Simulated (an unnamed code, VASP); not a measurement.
# Cross-check of CdAs2 between VASP and the unnamed code

Aim: how closely do two programs agree when they are given the same cell, functional and k mesh? The cell is taken from a series of runs on this material, whose earlier steps may have relaxed, scaled, displaced or heated it; both programs get it as it stands.

Main program and level: unnamed code; plane waves, with VASP 6.6.1 beside it; HSE06, spin-orbit coupling.

## 1. The starting structure

The structure is tetragonal, space group I4_122 (No. 98). The conventional cell has a = 8.152 Å, b = 8.152 Å, c = 4.771 Å, α = 90.00°, β = 90.00°, γ = 90.00°. Cd has 4 As at 2.76 Å nearest. Nearest to As lie 2 As at 2.45 Å and 2 Cd at 2.76 Å. Farther neighbours are not listed.

## 2. VASP: single point, HSE06, spin-orbit coupling

A single point takes one fixed geometry, so differences don't come from the geometry; what else differs is listed under the comparison.

Lines of VASP's logs that name or quote its potential files are left out.

The run reads the wave functions of an earlier VASP run, which isn't shown here.

File INCAR:

```
SYSTEM = CdAs2
PREC = Accurate
ENCUT = 400
EDIFF = 1E-06
NELM = 100
ISMEAR = -1
SIGMA = 0.02
LREAL = .FALSE.
ALGO = Normal
LHFCALC = .TRUE.
AEXX = 0.25
GGA = PE
HFSCREEN = 0.208
LASPH = .TRUE.
LNONCOLLINEAR = .TRUE.
MAGMOM = 0 0 0 0 0 0 0 0 0 0 0 0 0 0 0 0 0 0
NBANDS = 56
GGA_COMPAT = .FALSE.
LSORBIT = .TRUE.
PRECFOCK = Fast
LORBIT = 11
LWAVE = .FALSE.
LCHARG = .FALSE.
KPAR = 8
NCORE = 2
ISIF = 2
```

File POSCAR:

```
CdAs2
1.0
   -4.0760000000      4.0760000000      2.3855000000
    4.0760000000     -4.0760000000      2.3855000000
    4.0760000000      4.0760000000     -2.3855000000
Cd As
2 4
Direct
    0.7500000000      0.2500000000      0.5000000000
    0.0000000000      0.0000000000      0.0000000000
    0.3750000000      0.5605327415      0.6855327415
    0.3105327415      0.1250000000      0.6855327415
    0.8750000000      0.6894672585      0.3144672585
    0.4394672585      0.6250000000      0.3144672585
```

File KPOINTS:

```
Automatic mesh
0
Gamma
4 4 4
0 0 0
```

The projector-augmented-wave data sets are Cd and As (PBE family, release 64).

Started as:

```bash
$ mpirun -np 16 vasp_ncl
```

Numbers of over 12 decimals in the logs are rounded to 6 here.

The log of the run:

```text
[banner, memory and clock lines left out]
running   16 mpi-ranks, on    1 nodes
 distrk:  each k-point on    2 cores,    8 groups
 distr:  one band on    2 cores,    1 groups

 POSCAR found type information on POSCAR CdAs
 POSCAR found :  2 types and       6 ions
 LDA part: xc-table for (Slater+PW92), standard interpolation
 found WAVECAR, reading the header
 POSCAR, INCAR and KPOINTS ok, starting setup
 FFT: planning ... GRIDC
 FFT: planning ... GRID_SOFT
 FFT: planning ... GRID
 reading WAVECAR
 the WAVECAR file was read successfully
 initial charge from wavefunction
 entering main loop
       N       E                     dE             d eps       ncg     rms          rms(c)
DAV:   1    -0.251708888157E+02   -0.25171E+02   -0.18186E+00  1568   0.980E+00    0.410E+00
DAV:   2    -0.251922945494E+02   -0.21406E-01   -0.16713E-01  1720   0.370E+00    0.268E+00
DAV:   3    -0.251892260901E+02    0.30685E-02   -0.10494E-02  1800   0.869E-01    0.161E+00
DAV:   4    -0.251877832445E+02    0.14428E-02   -0.10143E-03  1784   0.220E-01    0.914E-01
DAV:   5    -0.251872323050E+02    0.55094E-03   -0.23693E-04  1728   0.952E-02    0.520E-01
DAV:   6    -0.251870602377E+02    0.17207E-03   -0.10718E-04  1728   0.602E-02    0.295E-01
DAV:   7    -0.251870081307E+02    0.52107E-04   -0.29898E-05  1744   0.328E-02    0.169E-01
DAV:   8    -0.251869922197E+02    0.15911E-04   -0.81596E-06  1744   0.172E-02    0.963E-02
DAV:   9    -0.251869878127E+02    0.44070E-05   -0.26625E-06  1504   0.967E-03    0.548E-02
DAV:  10    -0.251869868869E+02    0.92578E-06   -0.95797E-07  1232   0.570E-03
   1 F= -.25186987E+02 E0= -.25186987E+02  d E =-.464813E-10  mag=     0.0000     0.0000    -0.0000
```

OUTCAR, selected parts (step 2):

```text
ion  position               nearest neighbor table
   1  0.750  0.250  0.500-   3 2.76   4 2.76   5 2.76   6 2.76
   2  0.000  0.000  0.000-   4 2.76   5 2.76   6 2.76   3 2.76
   3  0.375  0.561  0.686-   4 2.45   6 2.45   1 2.76   2 2.76
   4  0.311  0.125  0.686-   3 2.45   5 2.45   1 2.76   2 2.76
   5  0.875  0.689  0.314-   6 2.45   4 2.45   1 2.76   2 2.76
   6  0.439  0.625  0.314-   3 2.45   5 2.45   1 2.76   2 2.76

  LATTYP: Found a body centered tetragonal cell.
 ALAT       =     8.1520000000
 C/A-ratio  =     0.5852551521

 Subroutine GETGRP returns: Found  8 space group operations
 (whereof  4 operations were pure point group operations)

The static configuration has the point symmetry D_2 .
 The point group associated with its full space group is D_4 .

 Found     14 irreducible k-points:

   k-points           NKPTS =     14   k-points in BZ     NKDIM =     64   number of bands    NBANDS=     56

   dimension x,y,z NGX =    42 NGY =   42 NGZ =   42
   dimension x,y,z NGXF=    84 NGYF=   84 NGZF=   84

   ENCUT  =  400.0 eV  29.40 Ry    5.42 a.u.  10.17 10.17 10.17*2*pi/ulx,y,z

   NELECT =      44.0000    total number of electrons

 k-points in reciprocal lattice and weights: Automatic mesh
   0.00000000  0.00000000  0.00000000       0.016
   0.25000000 -0.00000000  0.00000000       0.125
   0.50000000 -0.00000000  0.00000000       0.062
   0.25000000  0.25000000  0.00000000       0.125
   0.50000000  0.25000000  0.00000000       0.125
   0.50000000 -0.25000000  0.00000000       0.125
  -0.25000000  0.25000000  0.00000000       0.062
   0.50000000  0.50000000  0.00000000       0.031
   0.25000000  0.25000000  0.25000000       0.031
[...]
-0.25000000 -0.25000000  0.25000000       0.031
   0.50000000  0.50000000  0.50000000       0.016

  exchange ACFDT corr.  =         0.00000000  see jH, gK, PRB 81, 115126

 average (electrostatic) potential at core
       1 -32.8787       2 -32.8787       3 -48.4621       4 -48.4621       5 -48.4621
       6 -48.4621

 E-fermi :   2.2629

 k-point     1 :       0.0000    0.0000    0.0000
  band No.  band energies     occupation
    ...
     40      -0.2370      1.00000
     41       0.9442      1.00000
     42       0.9442      1.00000
     43       1.0002      1.00000
     44       1.0002      1.00000
     45       2.6657      0.00000
     46       2.6657      0.00000
     47       5.4299      0.00000
     48       5.4299      0.00000
     49       5.7683      0.00000
    ...

 k-point     2 :       0.2500   -0.0000    0.0000
  band No.  band energies     occupation
    ...
     40      -0.0345      1.00000
     41       0.9708      1.00000
     42       1.1190      1.00000
     43       1.6332      1.00000
     44       1.6947      1.00000
     45       4.6439      0.00000
     46       4.6990      0.00000
     47       5.1223      0.00000
     48       5.2087      0.00000
     49       5.5792      0.00000
    ...

 k-point     3 :       0.5000   -0.0000    0.0000
  band No.  band energies     occupation
    ...
     40       0.0957      1.00000
     41       0.7048      1.00000
     42       0.7048      1.00000
     43       1.0992      1.00000
     44       1.0992      1.00000
     45       4.5192      0.00000
     46       4.5192      0.00000
     47       5.0106      0.00000
     48       5.0106      0.00000
     49       5.1910      0.00000
    ...

  Total       -1.8905040     -1.8905040     -2.1455081      0.0000000      0.0000000      0.0000000
  in kB      -19.1064681    -19.1064681    -21.6836792      0.0000000      0.0000000      0.0000000
  external PRESSURE =     -19.9655385 kB  Pullay stress =       0.0000000 kB

  energy-cutoff  :      400.00
  volume of cell :      158.53
      direct lattice vectors                 reciprocal lattice vectors
    -4.076000000  4.076000000  2.385500000     0.000000000  0.122669284  0.209599665
     4.076000000 -4.076000000  2.385500000     0.122669284  0.000000000  0.209599665
     4.076000000  4.076000000 -2.385500000     0.122669284  0.122669284  0.000000000

 POSITION                                       TOTAL-FORCE (eV/Angst)
 -----------------------------------------------------------------------------------
      0.00000      4.07600      1.19275        -0.000000     -0.000000      0.000000
      0.00000      0.00000      0.00000        -0.000000     -0.000000     -0.000000
      3.55046      2.03800      0.59637        -0.107485     -0.000000      0.000000
      2.03800      3.55046     -0.59637        -0.000000     -0.107485      0.000000
      0.52554      2.03800      2.98188         0.107485     -0.000000     -0.000000
      2.03800      0.52554      1.78913        -0.000000      0.107485     -0.000000
 -----------------------------------------------------------------------------------
    total drift:                               -0.000000      0.000000      0.000001

  FREE ENERGIE OF THE ION-ELECTRON SYSTEM (eV)
  ---------------------------------------------------
  free  energy   TOTEN  =       -25.1869868869 eV

  energy  without entropy=      -25.1869868869  energy(sigma->0) =      -25.18698689

 Spin-Orbit-Coupling matrix elements
 Ion:    1  E_soc:     -0.0540716
 Ion:    2  E_soc:     -0.0540716
 Ion:    3  E_soc:     -0.0239417
 Ion:    4  E_soc:     -0.0239417
 Ion:    5  E_soc:     -0.0239417
 Ion:    6  E_soc:     -0.0239417

 total charge
# of ion       s       p       d       tot
------------------------------------------
    1        0.458   0.268   9.563  10.289
    2        0.458   0.268   9.563  10.289
    3        1.268   1.475   0.041   2.783
    4        1.268   1.475   0.041   2.783
    5        1.268   1.475   0.041   2.783
    6        1.268   1.475   0.041   2.783
--------------------------------------------------
tot          5.987   6.435  19.290  31.712

 magnetization (x)
# of ion       s       p       d       tot
------------------------------------------
    1        0.000  -0.000   0.000  -0.000
    2       -0.000   0.000  -0.000   0.000
    3        0.000  -0.000   0.000  -0.000
    4        0.000   0.000   0.000   0.000
    5       -0.000   0.000  -0.000   0.000
    6       -0.000   0.000  -0.000  -0.000
--------------------------------------------------
tot          0.000  -0.000  -0.000  -0.000

 magnetization (y)
# of ion       s       p       d       tot
------------------------------------------
    1       -0.000   0.000  -0.000   0.000
    2        0.000  -0.000   0.000  -0.000
    3        0.000   0.000   0.000   0.000
    4        0.000  -0.000   0.000  -0.000
    5       -0.000  -0.000  -0.000  -0.000
    6       -0.000   0.000  -0.000   0.000
--------------------------------------------------
tot         -0.000   0.000   0.000   0.000

 magnetization (z)
# of ion       s       p       d       tot
------------------------------------------
    1        0.000   0.000  -0.000  -0.000
    2        0.000   0.000   0.000   0.000
    3        0.000   0.000  -0.000   0.000
    4       -0.000  -0.000   0.000  -0.000
    5        0.000   0.000  -0.000   0.000
    6        0.000  -0.000   0.000   0.000
--------------------------------------------------
tot          0.000   0.000  -0.000   0.000

[... 3 further parts left out ...]
```

The run ends at a pressure of -2.00 GPa, with forces up to 0.11 eV/Å.

[end of part 1 of 2]

[Lines on the potential files, build, host, timing and source positions are cut from VASP's logs without a mark.]

[Logs are printed without paths, hosts, clocks, repeated set-up lines and the standing remarks that a program may print on its own settings, such as how far it seeks lower states.]

[Hosts, paths, dates, database ids (printed as entryN), source tags and the programs' standing remarks are cut or masked in the printed files.]

[VASP runs that did not converge can be left out without a line of their own.]
